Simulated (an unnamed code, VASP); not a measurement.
# Cross-check of SnAs between VASP and the unnamed code, part 2 of 2

Wanted: the spread between two codes on one cell, functional and k mesh. The cell is taken from a series of runs on this material, whose earlier steps may have relaxed, scaled, displaced or heated it; both programs get it as it stands.

VASP 6.6.1 and the unnamed code.

So far: Starting point; VASP: relaxation of cell and atoms, LDA; the unnamed code: relaxation of cell and atoms, LDA; Comparison.

## (5) VASP: zone-centre phonons, LDA

Level of this step: LDA; plane waves and PAW (Sn_d, As) (VASP).

Second derivatives magnify differences that forces hide, and they need a tight electronic threshold.

File INCAR:

```
SYSTEM = SnAs
PREC = Accurate
ENCUT = 500
EDIFF = 1E-08
NELM = 120
ISMEAR = 1
SIGMA = 0.15
LREAL = .FALSE.
ALGO = Normal
GGA = PW92
NBANDS = 15
LORBIT = 11
LWAVE = .FALSE.
LCHARG = .FALSE.
ISIF = 2
IBRION = 8
LASPH = .TRUE.
GGA_COMPAT = .FALSE.
KPAR = 2
```

File POSCAR:

```
SnAs
1.0
    0.0000000000      2.8342236298      2.8342236298
    2.8342236298      0.0000000000      2.8342236298
    2.8342236298      2.8342236298      0.0000000000
Sn As
1 1
Direct
    0.0000000000      0.0000000000      0.0000000000
    0.5000000000      0.5000000000      0.5000000000
```

File KPOINTS:

```
Automatic mesh
0
Gamma
12 12 12
0 0 0
```

PAW data sets: Sn_d and As (LDA family, release 64).

Launch:

```console
> mpirun -np 2 vasp_std
```

Numbers of over 12 decimals in the logs are rounded to 6 here.

Log:

```text
[banner, memory and clock lines left out]
running    2 mpi-ranks, on    1 nodes
[...]
[... a notice as in an earlier step ...]

 LDA part: xc-table for (Slater(with rela. corr.)+PW92), standard interpolation
 POSCAR, INCAR and KPOINTS ok, starting setup
[...]
entering main loop
       N       E                     dE             d eps       ncg     rms          rms(c)
DAV:   1     0.116075366023E+03    0.11608E+03   -0.90538E+03  2196   0.153E+03
DAV:   2    -0.410380526990E+00   -0.11649E+03   -0.11328E+03  2244   0.369E+02
DAV:   3    -0.996724868285E+01   -0.95569E+01   -0.93441E+01  2881   0.905E+01
DAV:   4    -0.101816977065E+02   -0.21445E+00   -0.21432E+00  2370   0.147E+01
[...]
DAV:  11    -0.100626231483E+02    0.13279E-05   -0.64774E-06  3250   0.229E-02    0.964E-03
DAV:  12    -0.100626232045E+02   -0.56239E-07   -0.12541E-06  2860   0.140E-02    0.320E-03
DAV:  13    -0.100626231983E+02    0.62369E-08   -0.37538E-08  2538   0.189E-03
   1 F= -.10062623E+02 E0= -.10062806E+02  d E =0.549503E-03
[...]
RMM:  18    -0.219984208396E+00    0.40142E-07   -0.41973E-10  9931   0.164E-05    0.366E-06
RMM:  19    -0.219984178827E+00    0.29570E-07   -0.25470E-09  9282   0.150E-05    0.851E-07
RMM:  20    -0.219984172591E+00    0.62357E-08   -0.16960E-09  7428   0.136E-05    0.222E-07
 first order change of Fermi-energy  -0.33276E-03
 force on displaced ion       1 direction 1 :  -1.584   0.000   0.000
 Linear response progress:
  Degree of freedom:   2/  2
       N       E                     dE             d eps       ncg     rms          rms(c)
RMM:   1    -0.432887306911E-01   -0.43289E-01    0.74418E-02 10222   0.104E+00
RMM:   2    -0.441714493701E-01   -0.88272E-03   -0.16992E-03  8902   0.225E-01    0.637E-02
RMM:   3    -0.443054798776E-01   -0.13403E-03   -0.14663E-04  9068   0.639E-02    0.349E-02
RMM:   4    -0.445200406174E-01   -0.21456E-03   -0.29248E-05  9107   0.327E-02    0.577E-03
[...]
RMM:   8    -0.445385684141E-01    0.10482E-06   -0.12342E-08  9595   0.155E-04    0.185E-05
RMM:   9    -0.445385199603E-01    0.48454E-07    0.11873E-07  9847   0.518E-05    0.501E-06
RMM:  10    -0.445385233751E-01   -0.34148E-08   -0.66548E-08 10159   0.159E-05    0.279E-06
 first order change of Fermi-energy   0.68657E-03
 force on displaced ion       2 direction 1 :  -1.585   0.000   0.000
 Linear response finished
```

Parts of OUTCAR (step 5):

```text
  Total        0.0411977      0.0411977      0.0411977      0.0000000      0.0000000     -0.0000000
  in kB        1.4496095      1.4496095      1.4496095      0.0000000      0.0000000     -0.0000000
  external PRESSURE =       1.4496095 kB  Pullay stress =       0.0000000 kB

 POSITION                                       TOTAL-FORCE (eV/Angst)
 -----------------------------------------------------------------------------------
      0.00000      0.00000      0.00000         0.000000     -0.000000     -0.000000
      2.83422      2.83422      2.83422        -0.000000      0.000000      0.000000
 -----------------------------------------------------------------------------------
    total drift:                               -0.000000      0.000000      0.000000

[... 1 part as in an earlier step ...]

[... 1 further part left out ...]
```

## (6) the unnamed code: zone-centre phonons, LDA

The same cell, functional (in two slightly different forms), mesh and smearing now go to the unnamed code, which takes its cutoff from its data sets.

The cell is taken from a series of runs on this material, whose earlier steps may have relaxed, scaled, displaced or heated it; both programs get it as it stands.

File input.yaml:

```yaml
crystal:
  lattice:
    - [0.0, 2.8342236298, 2.8342236298]
    - [2.8342236298, 0.0, 2.8342236298]
    - [2.8342236298, 2.8342236298, 0.0]
  atoms:
    - { symbol: Sn, position: [0.0, 0.0, 0.0] }
    - { symbol: As, position: [0.5, 0.5, 0.5] }
kpoints:
  mp_grid: { grid: [12, 12, 12] }
hamiltonian:
  xc: lda
scf:
  occupations: { method: methfessel_paxton, width: 0.15 }
output:
  eigenvalues: true
phonons:
  method: dfpt
```

Launch:

```console
> dft run input.yaml --threads 4 --pin off --max-ram 7168MiB --backend cpu --events-out ev --progress --plain --runs-dir out
```

Log:

```text
[...]
Crystal: 2 atoms, lattice volume = 45.534 Å³
Basis set: ecut = 420 eV, 893 PW (Γ), exchange–correlation on 54×54×54 points (8 copies of the dense FFT grid, shifted against one another)
Bands: 19, of which v1, the nominal top of the filled ones, is band 15 counted from 1 (14 counted from 0)
Symmetry: 48 space group operations
k-points: 163 of 1728 (irreducible under 8 space group operations, time reversal used)
[...]
k mesh reduced under 8 symmetry operations, with k and −k counted as one. Each operation leaves every solved perturbation unchanged. A smaller set is not used because it would not reduce the number of displacements times k-points to solve
  ASR residual: 1.793e-4 → 0.000e0 eV/Å²; symmetrization residual: 3.403e-6 eV/Å²
  ASR residual per site (eV/Å²): 1.79e-4 1.17e-6
  Γ frequencies (cm⁻¹): 0.00 0.00 0.00 95.63 95.63 95.63
  non-analytic LO–TO correction: not included (Born effective charges unavailable; polar crystals: no LO–TO splitting at Γ)
[key lines of the parts left out:]
SCF converged after 8 iterations
Free energy (F): -10653.393082 eV
Fermi energy:    11.269241 eV
```

Run time: 9.2 s. Hardware: 4 threads of Arm Neoverse V2, shared host; peak memory 0.69 GiB.

## (7) Comparison

What differs besides the data sets and the points named for the pairs above, as far as they apply: the data sets hold 29 valence electrons in the unnamed code (on its default PAW (the set named soft_2) files) and 19 in VASP. Total energies have different zeros and are not compared.

Compared:

| quantity | unnamed code | VASP | difference |
| --- | --- | --- | --- |
| optical mode 1 to 3 (cm⁻¹) | 95.6 | 96.9 | -1.28 % |

Modes are paired by rising frequency, not by their patterns, so a pair may set unlike modes beside each other; they are those without the splitting of longitudinal modes.

## (8) What came out

```
difference in volume (relaxation of cell and atoms, LDA)                                                          : -0.21 %
r.m.s. difference of the optical zone-centre modes, each program's sorted by frequency (zone-centre phonons, LDA) : 1.2 cm⁻¹
difference in optical mode 1 to 3 (zone-centre phonons, LDA)                                                      : -1.3 %
```

What this shows: The difference in volume is -0.21 % (relaxation of cell and atoms, LDA), within the 1.2 % picked in this series as the mark of a large difference, as far as the stopping tolerances let one tell. The data sets hold unlike numbers of valence electrons (29 in the unnamed code and 19 in VASP), so part of the differences may come from the potentials. Among the rows given in per cent, the largest difference of the zone-centre phonons, LDA pair is in optical mode 1 to 3, -1.3 %. Such differences can come from data sets, numerical settings and the points named under the comparisons, not from the functional's error against experiment.

[Lines on the potential files, build, host, timing and source positions are cut from VASP's logs without a mark.]

[Logs are printed without paths, hosts, clocks, repeated set-up lines and the standing remarks that a program may print on its own settings, such as how far it seeks lower states.]

[Hosts, paths, dates, database ids (printed as entryN), source tags and the programs' standing remarks are cut or masked in the printed files.]

[VASP runs that did not converge can be left out without a line of their own.]
